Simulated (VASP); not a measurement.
# KScO3 (Pm-3m) in VASP: notebook

Runs on KScO3. Level: PBEsol. Tasks: single point.

Program: VASP 6.6.1. These are calculated values, not measurements. Logs are shortened: lines on timing, memory, paths and dates and some standing lists are left out, and cuts for length are marked.

### 1 The cell of the first run

It takes space group Pm-3m (No. 221, cubic). The conventional cell has a = 4.211 Å, b = 4.211 Å, c = 4.211 Å, α = 90.00°, β = 90.00°, γ = 90.00°. K (site symmetry m-3m) has 12 O at 2.98 Å and 8 Sc at 3.65 Å within 3.9 Å. Within 2.8 Å of Sc (site symmetry m-3m) lie 6 O at 2.11 Å. Within 2.8 Å of O (site symmetry 4/mmm) lie 2 Sc at 2.11 Å.

### 2 Single point, PBEsol

INCAR

```
PREC     = Accurate       # precision mode
ENCUT    = 520            # plane-wave cutoff, eV
EDIFF    = 1E-7           # SCF threshold, eV
ISMEAR   = 1              # smearing method
SIGMA    = 0.1            # smearing width, eV
LREAL    = F              # projectors in reciprocal space
LASPH    = T              # aspherical terms in the spheres
NELM     = 100            # most SCF steps
ALGO     = Normal         # electronic algorithm
ISIF     = 2              # what is computed and relaxed
LWAVE    = F              # write WAVECAR
LCHARG   = T              # write CHGCAR
GGA      = PS             # functional
LELF     = T              # ELF
LVHAR    = T            
NBANDS   = 27             # bands
```

KPOINTS

```
Automatic mesh
0
Gamma
  6 6 6
```

POSCAR

```
KScO3
1.0
    4.2106570000      0.0000000000      0.0000000000
    0.0000000000      4.2106570000      0.0000000000
    0.0000000000      0.0000000000      4.2106570000
K Sc O
1 1 3
Direct
    0.0000000000      0.0000000000      0.0000000000
    0.5000000000      0.5000000000      0.5000000000
    0.5000000000      0.5000000000      0.0000000000
    0.5000000000      0.0000000000      0.5000000000
    0.0000000000      0.5000000000      0.5000000000
```

Potentials or basis: VASP PAW PBE potentials, release 64 (K_sv, Sc_sv, O).

Launch:

```
> cat potpaw_PBE.64/K_sv/POTCAR potpaw_PBE.64/Sc_sv/POTCAR potpaw_PBE.64/O/POTCAR > POTCAR
> mpirun -np 1 vasp_std > vasp.out
```

OUTCAR:

```text
PREC = Accurate
   ENCUT = 520
   EDIFF = 1E-7
   ISMEAR = 1
   LREAL = F
   LASPH = T
   NELM = 100
   ISIF = 2
   GGA = PS

 ion  position               nearest neighbor table
   1  0.000  0.000  0.000-
   2  0.500  0.500  0.500-   3 2.11   4 2.11   5 2.11   3 2.11   4 2.11   5 2.11
   3  0.500  0.500  0.000-   2 2.11   2 2.11
   4  0.500  0.000  0.500-   2 2.11   2 2.11
   5  0.000  0.500  0.500-   2 2.11   2 2.11

  LATTYP: Found a simple cubic cell.
 ALAT       =     4.2106570000

  Lattice vectors:

 A1 = (   4.2106570000,   0.0000000000,   0.0000000000)
 A2 = (   0.0000000000,   4.2106570000,   0.0000000000)
 A3 = (   0.0000000000,   0.0000000000,   4.2106570000)

Analysis of symmetry for initial positions (statically):
=====================================================================
 Subroutine PRICEL returns:
 Original cell was already a primitive cell.

 Routine SETGRP: Setting up the symmetry group for a
 simple cubic supercell.

 Subroutine GETGRP returns: Found 48 space group operations
 (whereof 48 operations were pure point group operations)
 out of a pool of 48 trial point group operations.

The static configuration has the point symmetry O_h .

Analysis of symmetry for dynamics (positions and initial velocities):
=====================================================================
 Subroutine PRICEL returns:
 Original cell was already a primitive cell.

 Routine SETGRP: Setting up the symmetry group for a
 simple cubic supercell.

 Subroutine GETGRP returns: Found 48 space group operations
 (whereof 48 operations were pure point group operations)
 out of a pool of 48 trial point group operations.

The dynamic configuration has the point symmetry O_h .

 Subroutine INISYM returns: Found 48 space group operations
 (whereof 48 operations are pure point group operations),
 and found     1 'primitive' translations

----------------------------------------------------------------------------------------

                                     Primitive cell

  volume of cell :      74.6534

  direct lattice vectors                    reciprocal lattice vectors
[... 85 lines left out ...]
   LASPH  =      T    aspherical Exc in radial PAW
   ENCUT  =  520.0 eV  38.22 Ry    6.18 a.u.   7.83  7.83  7.83*2*pi/ulx,y,z
   NELM   =    100;   NELMIN=  2; NELMDL= -5     # of ELM steps
   EDIFF  = 0.1E-06   stopping-criterion for ELM
   LREAL  =      F    real-space projection
   EDIFFG = 0.1E-05   stopping-criterion for IOM
   NSW    =      0    number of steps for IOM
   IBRION =     -1    ionic relax: 0-MD 1-quasi-New 2-CG
   NFREE  =      0    steps in history (QN), initial steepest desc. (CG)
   ISIF   =      2    stress and relaxation
   ISYM   =      2    0-nonsym 1-usesym 2-fastsym
   POTIM  = 0.5000    time-step for ionic-motion
   TEBEG  =    0.0;   TEEND  =   0.0 temperature during run
   PSTRESS=    0.0 pullay stress
   NELECT =      38.0000    total number of electrons
   NUPDOWN=      -1.0000    fix difference up-down
   EMIN   =  10.00;   EMAX   =-10.00  energy-range for DOS
   EFERMI =   0.00;   METHOD = LEGACY
   ISMEAR =     1;   SIGMA  =   0.10  broadening in eV -4-tet -1-fermi 0-gaus
   EFERMI_NEDOS =   21; number of points for ismear=-14 and -15
   IALGO  =     38    algorithm
   IMIX   =      4    mixing-type and parameters
     AMIX     =   0.40;   BMIX     =  1.00
     AMIX_MAG =   1.60;   BMIX_MAG =  1.00
  volume/ion in A,a.u.               =      14.93       100.76
  Fermi-wavevector in a.u.,A,eV,Ry     =   1.307132  2.470122 23.246839  1.708594
  Thomas-Fermi vector in A             =   2.437887
   LORBIT       =      0    0 simple, 1 ext, 2 COOP (PROOUT), +10 PAW based schemes
   GGA     = PS    functional components
   LHFCALC =     F    Hartree Fock is set to
   AEXX    =    0.0000 exact exchange contribution
   IVDW    =     0    specifies the selected vdW correction
   LEPSILON=     F    determine dielectric tensor
   LRPA    =     F    only Hartree local field effects (RPA)
 non-spin polarized calculation
 Methfessel and Paxton  Order N= 1 SIGMA  =   0.10
  energy-cutoff  :      520.00
  volume of cell :       74.65
 maximum number of plane-waves:      2040
 NGX is ok and might be reduce to    32
   NGX = 15   NGY = 15   NGZ = 15

 number of electron      37.9999990 magnetization

 Free energy of the ion-electron system (eV)
  ---------------------------------------------------
  ext. energy  EPLUGINS =         0.00000000
  ---------------------------------------------------
  free energy    TOTEN  =       -32.73711972 eV

  energy without entropy =      -32.74303480  energy(sigma->0) =      -32.73909141

 E-fermi :  -0.4815     XC(G=0):  -9.9397

 val. band max:       -0.5049300165   @ k =   0.3333   0.1667   0.1667
 cond. band min:      -0.4329315636   @ k =   0.5000   0.0000   0.0000
 fundamental gap:      0.0719984529
 Fermi energy:        -0.4814962823

 k-point     1 :       0.0000    0.0000    0.0000
  band No.  band energies     occupation
      1     -46.6701      2.00000
      2     -27.1669      2.00000
      3     -25.4572      2.00000
      4     -25.4572      2.00000
      5     -25.4572      2.00000
      6     -16.3423      2.00000
[... 589 lines left out ...]
     26       8.8851      0.00000
     27       9.6091      0.00000

------------------------ aborting loop because EDIFF is reached ----------------------------------------

  FORCE on cell =-STRESS in cart. coord.  units (eV):
  Direction    XX          YY          ZZ          XY          YZ          ZX
  --------------------------------------------------------------------------------------
  -------------------------------------------------------------------------------------
  Total       -2.2879031     -2.2879031     -2.2879031      0.0000000      0.0000000     -0.0000000
  in kB      -49.1019349    -49.1019349    -49.1019349      0.0000000      0.0000000     -0.0000000
  external PRESSURE =     -49.1019349 kB  Pullay stress =       0.0000000 kB

 VOLUME and BASIS-vectors are now :
 -----------------------------------------------------------------------------
  energy-cutoff  :      520.00
  volume of cell :       74.65
      direct lattice vectors                 reciprocal lattice vectors
     4.210657000  0.000000000  0.000000000     0.237492629  0.000000000  0.000000000
     0.000000000  4.210657000  0.000000000     0.000000000  0.237492629  0.000000000
     0.000000000  0.000000000  4.210657000     0.000000000  0.000000000  0.237492629

 POSITION                                       TOTAL-FORCE (eV/Angst)
 -----------------------------------------------------------------------------------
      0.00000      0.00000      0.00000         0.000000      0.000000      0.000000
      2.10533      2.10533      2.10533         0.000000      0.000000      0.000000
      2.10533      2.10533      0.00000         0.000000      0.000000      0.000000
      2.10533      0.00000      2.10533         0.000000      0.000000      0.000000
      0.00000      2.10533      2.10533         0.000000      0.000000      0.000000
 -----------------------------------------------------------------------------------
    total drift:                                0.000000     -0.000000     -0.000000

  FREE ENERGIE OF THE ION-ELECTRON SYSTEM (eV)
  ---------------------------------------------------
  free  energy   TOTEN  =       -32.7371197207 eV

  energy  without entropy=      -32.7430348004  energy(sigma->0) =      -32.73909141
```

stdout:

```text
POSCAR found type information on POSCAR K ScO
 POSCAR found :  3 types and       5 ions
 scaLAPACK will be used
 -----------------------------------------------------------------------------
|                                                                             |
|                                                                             |
|     You enforced a specific xc type in the INCAR file but a different       |
|     I HOPE YOU KNOW WHAT YOU ARE DOING!                                     |
|                                                                             |
 -----------------------------------------------------------------------------

 LDA part: xc-table for (Slater+PW92), standard interpolation
 POSCAR, INCAR and KPOINTS ok, starting setup
 FFT: planning ... GRIDC
 FFT: planning ... GRID_SOFT
 FFT: planning ... GRID
 WAVECAR not read
 entering main loop
```

Run time: 40 s. Hardware: 1 thread of Intel Xeon Platinum 8375C at 2.90GHz (Ice Lake), shared host; peak memory 0.19 GiB.

Results:

```
Free energy            : -32.7371 eV
Pressure               : -4.9 GPa
Band gap on the k mesh : zero (bands 19 and 20 overlap by 0.61 eV)
```

Levels at points of the mesh, in eV from the Fermi level:
```tsv
k point	band 16	band 17	band 18	band 19	band 20	band 21	band 22	band 23
(0.00, 0.00, 0.00)	-0.26	-0.26	0.23	0.23	0.23	5.12	5.12	5.12
(0.50, 0.00, 0.00)	-0.90	-0.90	-0.57	0.05	0.05	5.25	6.35	6.35
(0.50, 0.50, 0.00)	-1.07	-0.62	-0.62	-0.61	0.47	6.36	6.36	7.06
(0.50, 0.50, 0.50)	-2.04	-2.04	0.49	0.49	0.49	7.10	7.10	7.10
```

Caveat: the cell stands under tension; the PAW data sets were made with another functional, which shifts forces and pressure a little.

### 3 Single point, PBEsol

INCAR

```
SYSTEM = KScO3
ALGO = Normal ; EDIFF = 1E-7
ENCUT = 520 ; GGA = PS
ISIF = 2 ; ISMEAR = 1
LASPH = .TRUE. ; LCHARG = .TRUE.
LELF = .TRUE. ; LREAL = .FALSE.
LVHAR = .TRUE. ; LWAVE = .FALSE.
NBANDS = 27 ; NELM = 100
PREC = Accurate ; SIGMA = 0.1
```

KPOINTS

```
k-points
0
G
  6 6 6
  0 0 0
```

POSCAR is that of step 2.

Potentials or basis: VASP PAW PBE potentials, release 64 (K_sv, Sc_sv, O).

Launch:

```
> cat potpaw_PBE.64/K_sv/POTCAR potpaw_PBE.64/Sc_sv/POTCAR potpaw_PBE.64/O/POTCAR > POTCAR
> mpirun -np 1 vasp_std > vasp.out
```

Wall time 46 s (1 thread of Intel Xeon Platinum 8375C at 2.90GHz (Ice Lake), shared host); peak memory 0.19 GiB.

It converged, with:

```yaml
Free_energy: -32.7371 eV
Pressure: -4.9 GPa
Band_gap_on_the_k_mesh: zero (bands 19 and 20 overlap by 0.61 eV)
```

Levels at points of the mesh, in eV from the Fermi level:
| k point | band 16 | band 17 | band 18 | band 19 | band 20 | band 21 | band 22 | band 23 |
| --- | --- | --- | --- | --- | --- | --- | --- | --- |
| (0.00, 0.00, 0.00) | -0.26 | -0.26 | 0.23 | 0.23 | 0.23 | 5.12 | 5.12 | 5.12 |
| (0.50, 0.00, 0.00) | -0.90 | -0.90 | -0.57 | 0.05 | 0.05 | 5.25 | 6.35 | 6.35 |
| (0.50, 0.50, 0.00) | -1.07 | -0.62 | -0.62 | -0.61 | 0.47 | 6.36 | 6.36 | 7.06 |
| (0.50, 0.50, 0.50) | -2.04 | -2.04 | 0.49 | 0.49 | 0.49 | 7.10 | 7.10 | 7.10 |

Caveat: the cell stands under tension; the PAW data sets were made with another functional, which shifts forces and pressure a little.

The gap in the log of VASP goes by the Fermi energy; the results here count the filled bands.